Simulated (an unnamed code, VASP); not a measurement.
# Cross-check of HfTe2 between VASP and the unnamed code

Aim: how closely do two programs agree when they are given the same cell, functional and k mesh? Of the first pair: The structure shown is the start of the unnamed-code relaxation below; VASP solves that cell, so the two are compared at the walk's first step.

Main program and level: unnamed code; plane waves, with VASP 6.6.1 beside it; PBEsol with D3(BJ).

**1. The structure**

The cell holds 3 atoms: 2 Te and 1 Hf. Its edges and angles: a = 3.992 Å, b = 3.992 Å, c = 18.478 Å, α = 90.0°, β = 90.0°, γ = 120.0°. It derives from HfTe2. As first built, before any earlier steps moved the atoms or strained the cell (in the runner's words): kind sheets cut from a layered crystal; sheets 1. Vacuum lies along c.

**2. The unnamed code: relaxation, PBEsol with D3(BJ)**

The unnamed code runs on its default PAW (the set named soft_2) files.

The two programs are compared at the cell with which this relaxation starts, whose forces are those of its first step.

File input.yaml:

```yaml
crystal:
  lattice:
    - [3.992400152, 0.0, 0.0]
    - [-1.996200076, 3.457519954, 0.0]
    - [0.0, 0.0, 18.4782157384]
  atoms:
    - { symbol: Te, position: [0.333333333, 0.666666667, 0.594116656] }
    - { symbol: Hf, position: [0.0, 0.0, 0.5] }
    - { symbol: Te, position: [0.666666667, 0.333333333, 0.405883344] }
kpoints:
  mp_grid: { grid: [12, 12, 1] }
scf:
  occupations: { method: fermi_dirac, width: 0.05 }
  n_extra_bands: 8
hamiltonian:
  xc: pbesol
  pseudopotentials: { kind: paw }
  dispersion: d3bj
output:
  forces: true
  write_potential: true
  volumetric_format: []
relax:
  f_tol: 0.03
  max_steps: 45
  cell: { fix: [c, alpha, beta] }
```

Run with:

```
$ dft run input.yaml --threads 4 --pin off --max-ram 12288MiB --backend cpu --events-out ev --progress --plain --runs-dir out
```

Numbers of over 12 decimals in the logs are rounded to 6 here.

What it wrote:

```text
scf.n_extra_bands = 8 over 29 filled bands (N_el = 58.0): the run solves 37 bands
Engine: dft, aarch64-unknown-linux-gnu
Pseudopotentials: kind: paw
Pseudopotential: Te, paw, valence charge 16, recommended cutoff 420 eV (normal), Te.paw
Pseudopotential: Hf, paw, valence charge 26, recommended cutoff 420 eV (normal), Hf.paw
Functional definition: PBEsol
  exchange = pbesol_x
  correlation = pbesol_c
Crystal: 3 atoms, lattice volume = 255.070 Å³
Basis set: ecut = 420 eV, 5041 PW (Γ), exchange–correlation on 54×54×250 points (8 copies of the dense FFT grid, shifted against one another)
Bands: 37, of which v1, the nominal top of the filled ones, is band 29 counted from 1 (28 counted from 0)
Symmetry: 12 space group operations
Space group: P-3m1 (ITA 164), of the structure as read, at distance tolerance 6.3e-5 Å
k-points: 19 of 144
Non-local potential: Te, projectors of the file, l = 0: 2, l = 1: 2, l = 2: 2, l = 3: 2
Non-local potential: Hf, projectors of the file, l = 0: 3, l = 1: 2, l = 2: 2, l = 3: 3
PAW form: soft (Blöchl's): semilocal exchange-correlation on the pseudo side does not see the compensation charge
PAW frozen core: Te, regenerated for the run's functional, and the local potential with it (the file was generated under x = pbe(κ = 0.804, μ = 0.219515), c = pbe(β = 0.066725))
PAW frozen core: Hf, regenerated for the run's functional, and the local potential with it (the file was generated under x = pbe(κ = 0.804, μ = 0.219515), c = pbe(β = 0.066725))
PAW one-centre angular grid: Te, 590 points (default); XC on 64 Gauss nodes
PAW one-centre angular grid: Hf, 590 points (default); XC on 64 Gauss nodes
Initial density: superposition of atomic densities (neutral atoms: chi_scale 0, normalization atom), corrected by the library's trained network
Initial wavefunctions: pseudopotential atomic-orbital guess
Functional: x = pbesol(κ = 0.804, μ = 0.123457), c = pbesol(β = 0.046)
SCF iter   1: F=—  HF=-29404.131722 eV  |F-HF|=—  |Δ(HF+E_count)|=         —  Δρ=1.53e-3  dr2=6.90e-3  ethr=1.77e-3  ⟨swp⟩=8.9  Hψ=3202  notcnv=0  defer=6
preconditioner: auto → LDOS  [metal: Δε(μ)=0.085 eV  Ē_g=12.042 eV  σ=0.050 eV  W_gap=0.38  n_scr=54 (ndim 8)  ℏωp=12.7 eV  f_vac=0.626  D(μ)=0.88/eV (n_scr^D=4)  β→1.0]
SCF iter   2: F=—  HF=-29404.132615 eV  |F-HF|=—  |Δ(HF+E_count)|=   8.92e-4  Δρ=8.90e-4  dr2=4.85e-3  ethr=1.19e-5  ⟨swp⟩=2.9  Hψ=1610  notcnv=0  defer=39
SCF iter   3: F=—  HF=-29404.130675 eV  |F-HF|=—  |Δ(HF+E_count)|=   1.94e-3  Δρ=2.67e-4  dr2=5.00e-4  ethr=8.36e-6  ⟨swp⟩=2.1  Hψ=1255  notcnv=0  defer=39
SCF iter   4: F=—  HF=-29404.130593 eV  |F-HF|=—  |Δ(HF+E_count)|=   8.21e-5  Δρ=9.08e-5  dr2=5.49e-5  ethr=8.63e-7  ⟨swp⟩=2.0  Hψ=1120  notcnv=0  defer=39
SCF iter   5: F=—  HF=-29404.130561 eV  |F-HF|=—  |Δ(HF+E_count)|=   3.19e-5  Δρ=2.07e-5  dr2=8.66e-7  ethr=9.46e-8  ⟨swp⟩=2.0  Hψ=779  notcnv=0  defer=39
SCF iter   6: F=—  HF=-29404.130562 eV  |F-HF|=—  |Δ(HF+E_count)|=   2.06e-7  Δρ=6.30e-6  dr2=2.77e-7  ethr=1.72e-10  ⟨swp⟩=10.2  Hψ=4980  notcnv=0
SCF iter   7: F=-29404.130562 eV  HF=-29404.130562 eV  |F-HF|=2.38e-8  |Δ(HF+E_count)|=   1.31e-7  Δρ=2.41e-6  dr2=1.26e-8  ethr=1.72e-10  ⟨swp⟩=9.7  Hψ=4609  notcnv=0
SCF 1 converged in 7 iterations: F = -29404.130562 eV  dr2 = 1.26e-8
  greatest PAW one-centre occupation: 0.998 electrons in one spin orbital (limit 2), on the Hf atom at site 1 (counted from 0), in its partial waves of l = 3
relax step   1: F+E_penalty+E_count = -29404.13056178 eV  Δ(F+E_penalty+E_count) = +0.000e0 eV  max|allowed force component| = 1.641e-1 eV/Å  Δτ_max = 0.0000 Å  P = -1.030 GPa  Ω = 255.070 Å³  fix = [c, alpha, beta]  reactions: c -0.368 GPa  (7 SCF iters, dr2 threshold 1.00e-7 eV, accepted)
[...]
relax step   3: F+E_penalty+E_count = -29404.20611967 eV  Δ(F+E_penalty+E_count) = +9.363e-3 eV  max|allowed force component| = 3.153e-1 eV/Å  Δτ_max = 0.0803 Å  P = -0.278 GPa  Ω = 228.812 Å³  energy of the carried Pulay correction = +1.926e-3 eV  fix = [c, alpha, beta]  (7 SCF iters, dr2 threshold 3.00e-7 eV, rejected (line search))
[...]
relax step   4: F+E_penalty+E_count = -29404.22182319 eV  Δ(F+E_penalty+E_count) = -6.341e-3 eV  max|allowed force component| = 3.853e-3 eV/Å  Δτ_max = 0.0312 Å  P = -0.000 GPa  Ω = 233.650 Å³  energy of the carried Pulay correction = +1.552e-3 eV  fix = [c, alpha, beta]  reactions: c -0.020 GPa  (9 SCF iters, accepted)
[...]
relax step   5: F+E_penalty+E_count = -29404.22039573 eV  Δ(F+E_penalty+E_count) = +1.427e-3 eV  max|allowed force component| = 3.543e-3 eV/Å  Δτ_max = 0.0000 Å  P = -0.002 GPa  Ω = 233.650 Å³  fix = [c, alpha, beta]  reactions: c -0.020 GPa  stress off target by 7.26e-3 GPa on what of the cell is left free  SCF on the basis re-selected at this cell (its energy is not comparable with the rows above)  (7 SCF iters)
basis re-selected at this cell: Δ(F+E_penalty+E_count) = +1.427e-3 eV, ΔP = -0.002 GPa vs the last step (what re-selecting the basis moved, of the pressure what is left beyond the Pulay correction that the steps carried, after the strain that the cell walked since its last selection, with what the two solves' SCF thresholds leave and, on support functions, any second-order correction that the steps lacked; it is no m [...]
SCF converged after 7 iterations
Free energy (F): -29404.220396 eV
Harris-Foulkes:  -29404.220396 eV  (|F-HF|=1.82e-11)
Internal energy: -29404.214691 eV  (E = F + TS)
E sigma→0 (E₀):  -29404.217543 eV
Entropy (-TS):   -0.005705 eV (-1.902 meV/atom)
Fermi energy:    1.360041 eV
--- Per-component energies (eV) ---
  E_band       = -1208.142801
  E_kinetic    = 785.445503
  E_local      = -48020.517992  (includes V_loc(G=0)·N_el)
  E_nonlocal   = -1853.795235
  E_hartree    = 23847.313816
  E_xc         = -544.549442
  E_vxc        = -474.474447  (∫ρ·V_xc dr)
  E_paw        = -15976.290637  (= ΣΔE_a)
  E_vpaw       = 660.572090  (= ΣTr[D̂ρ^β])
  E_aug_tail   = -0.000405  (compensation charges beyond the density's cutoff)
  E_ewald      = 12357.043124
  E_disp       = -0.864144  (pairwise vdW)
  E_core_change = 2.000722  (= ΣΔE_core)
  E_smearing   = -0.005705  (= −TS)
  E_closure    = -0.000000  (closes the sum)
  Σ components = -29404.220396   (vs F -29404.220396, Δ=0.00e0)
--- Forces (eV/Å), atoms counted from 1 ---
  atom   1  Te     0.00000000    -0.00000000    -0.00354347
  atom   2  Hf     0.00000000     0.00000000     0.00000000
  atom   3  Te     0.00000000     0.00000000     0.00354347
  max |Σ_I F_I| component: 5.78e-19 eV/Å
--- Stress (GPa, compression-positive) ---
        0.007259      -0.000000       0.000000
       -0.000000       0.007259      -0.000000
        0.000000      -0.000000      -0.020334
  P = ⅓ Tr σ = -0.0019 GPa (-0.019 kbar)
--- Band table (eV; the first three rows and the last of 19) ---
  k-point 0: bands = [... 25 lower, -0.4152, -0.2511, 2.1260, 2.1260, 2.2735, 2.4833, 2.4833, 5.3766, ... 4 higher]
  k-point 1: bands = [... 25 lower, -0.3918, 0.1003, 1.1868, 1.6424, 2.2933, 2.8811, 2.9569, 5.2808, ... 4 higher]
  k-point 2: bands = [... 25 lower, -0.3526, -0.1345, 0.3111, 1.1136, 2.0945, 3.1946, 3.4434, 4.8040, ... 4 higher]
  k-point 18: bands = [... 25 lower, -2.4228, -1.2803, -0.8635, -0.8635, 3.2719, 3.5287, 3.5287, 5.5257, ... 4 higher]
--- Relaxed structure (4 steps of the walk, 3 accepted, 1 SCFs on fresh bases) ---
  F+E_penalty+E_count = -29404.22039573 eV   max|allowed force component| = 3.543e-3 eV/Å   (the final SCF, on the basis selected at the relaxed cell)
  cell:  # Å, volume = 233.6501 Å³
    - [3.821094, 0.0, 0]
    - [-1.910547, 3.309164, 0]
    - [0, 0, 18.4782157384]
  atoms:
    - { symbol: Te, position: [0.333333, 0.666667, 0.597467] }
    - { symbol: Hf, position: [0, 0, 0.5] }
    - { symbol: Te, position: [0.666667, 0.333333, 0.402533] }
```

Elapsed: 11 s, on 4 threads of Arm Neoverse V2, shared host; peak memory 0.68 GiB.

**3. VASP: single point, PBEsol with D3(BJ), start cell, pair 1**

The same cell, functional, mesh and smearing now go to VASP, with its own data sets.

Lines of VASP's logs that name or quote its potential files are left out.

File INCAR:

```
SYSTEM = HfTe2
PREC = Accurate
ENCUT = 400
EDIFF = 1E-06
NELM = 120
ISMEAR = -1
SIGMA = 0.05
LREAL = .FALSE.
ALGO = Normal
GGA = PS
IVDW = 12
NBANDS = 17
LASPH = .TRUE.
LORBIT = 11
LWAVE = .FALSE.
LCHARG = .FALSE.
ISIF = 2
GGA_COMPAT = .FALSE.
```

File POSCAR:

```
HfTe2
1.0
    3.9924000000      0.0000000000      0.0000000000
   -1.9962000000      3.4575200000      0.0000000000
    0.0000000000      0.0000000000     18.4782160000
Te Hf
2 1
Direct
    0.3333332851      0.6666665703      0.5941166615
    0.6666667149      0.3333334297      0.4058833385
    0.0000000000      0.0000000000      0.5000000000
```

File KPOINTS:

```
Automatic mesh
0
Gamma
12 12 1
0 0 0
```

The projector-augmented-wave data sets are Te and Hf_pv (PBE family, release 64).

Run with:

```
$ mpirun -np 1 vasp_std
```

What it wrote:

```text
[banner, memory and clock lines left out]
running    1 mpi-ranks, on    1 nodes
 distrk:  each k-point on    1 cores,    1 groups
 distr:  one band on    1 cores,    1 groups

 POSCAR found type information on POSCAR TeHf
 POSCAR found :  2 types and       3 ions
|                                                                             |
|               ----> ADVICE to this user running VASP <----                  |
|                                                                             |
|     You enforced a specific xc type in the INCAR file but a different       |
|     [... a line on the potential file left out ...]
|     I HOPE YOU KNOW WHAT YOU ARE DOING!                                     |
|                                                                             |

 LDA part: xc-table for (Slater+PW92), standard interpolation
 POSCAR, INCAR and KPOINTS ok, starting setup
 FFT: planning ... GRIDC
 FFT: planning ... GRID_SOFT
 FFT: planning ... GRID
 WAVECAR not read
 entering main loop
       N       E                     dE             d eps       ncg     rms          rms(c)
DAV:   1     0.765382388694E+02    0.76538E+02   -0.85218E+03   806   0.782E+02
DAV:   2    -0.141341947920E+02   -0.90672E+02   -0.88941E+02   832   0.152E+02
DAV:   3    -0.207016919051E+02   -0.65675E+01   -0.65340E+01   920   0.394E+01
DAV:   4    -0.208925619367E+02   -0.19087E+00   -0.19074E+00  1042   0.712E+00
DAV:   5    -0.208945577326E+02   -0.19958E-02   -0.19956E-02   987   0.760E-01    0.421E+01
DAV:   6    -0.199520602755E+02    0.94250E+00   -0.30454E+00   765   0.746E+00    0.304E+01
DAV:   7    -0.198879769119E+02    0.64083E-01   -0.15516E+00   811   0.637E+00    0.929E+00
DAV:   8    -0.198356909393E+02    0.52286E-01   -0.21633E-01   823   0.240E+00    0.992E-01
DAV:   9    -0.198325479381E+02    0.31430E-02   -0.29683E-02   942   0.880E-01    0.453E-01
DAV:  10    -0.198325442635E+02    0.36746E-05   -0.32811E-03   831   0.284E-01    0.235E-01
DAV:  11    -0.198324813343E+02    0.62929E-04   -0.18563E-04  1022   0.672E-02    0.131E-01
DAV:  12    -0.198324631289E+02    0.18205E-04   -0.29356E-04   905   0.743E-02    0.547E-02
DAV:  13    -0.198324654031E+02   -0.22743E-05   -0.12681E-04   840   0.397E-02    0.523E-02
DAV:  14    -0.198325789801E+02   -0.11358E-03   -0.18956E-05   675   0.202E-02    0.839E-03
DAV:  15    -0.198326051291E+02   -0.26149E-04   -0.40874E-05   768   0.195E-02    0.636E-03
DAV:  16    -0.198326546882E+02   -0.49559E-04   -0.69682E-06   806   0.999E-03    0.103E-02
DAV:  17    -0.198326691772E+02   -0.14489E-04   -0.27753E-06   851   0.441E-03    0.725E-03
DAV:  18    -0.198327126578E+02   -0.43481E-04   -0.24487E-06   696   0.400E-03    0.228E-03
DAV:  19    -0.198327246860E+02   -0.12028E-04   -0.64670E-07   698   0.204E-03    0.178E-03
DAV:  20    -0.198327339953E+02   -0.93093E-05   -0.82684E-07   632   0.187E-03    0.507E-04
DAV:  21    -0.198327349956E+02   -0.10002E-05   -0.58377E-08   707   0.567E-04    0.323E-04
DAV:  22    -0.198327352403E+02   -0.24473E-06   -0.97084E-09   514   0.269E-04
   1 F= -.20629783E+02 E0= -.20626649E+02  d E =-.626842E-02
```

[end of part 1 of 2]

[Lines on the potential files, build, host, timing and source positions are cut from VASP's logs without a mark.]

[Logs are printed without paths, hosts, clocks, repeated set-up lines and the standing remarks that a program may print on its own settings, such as how far it seeks lower states.]

[Hosts, paths, dates, database ids (printed as entryN), source tags and the programs' standing remarks are cut or masked in the printed files.]

[VASP runs that did not converge can be left out without a line of their own.]
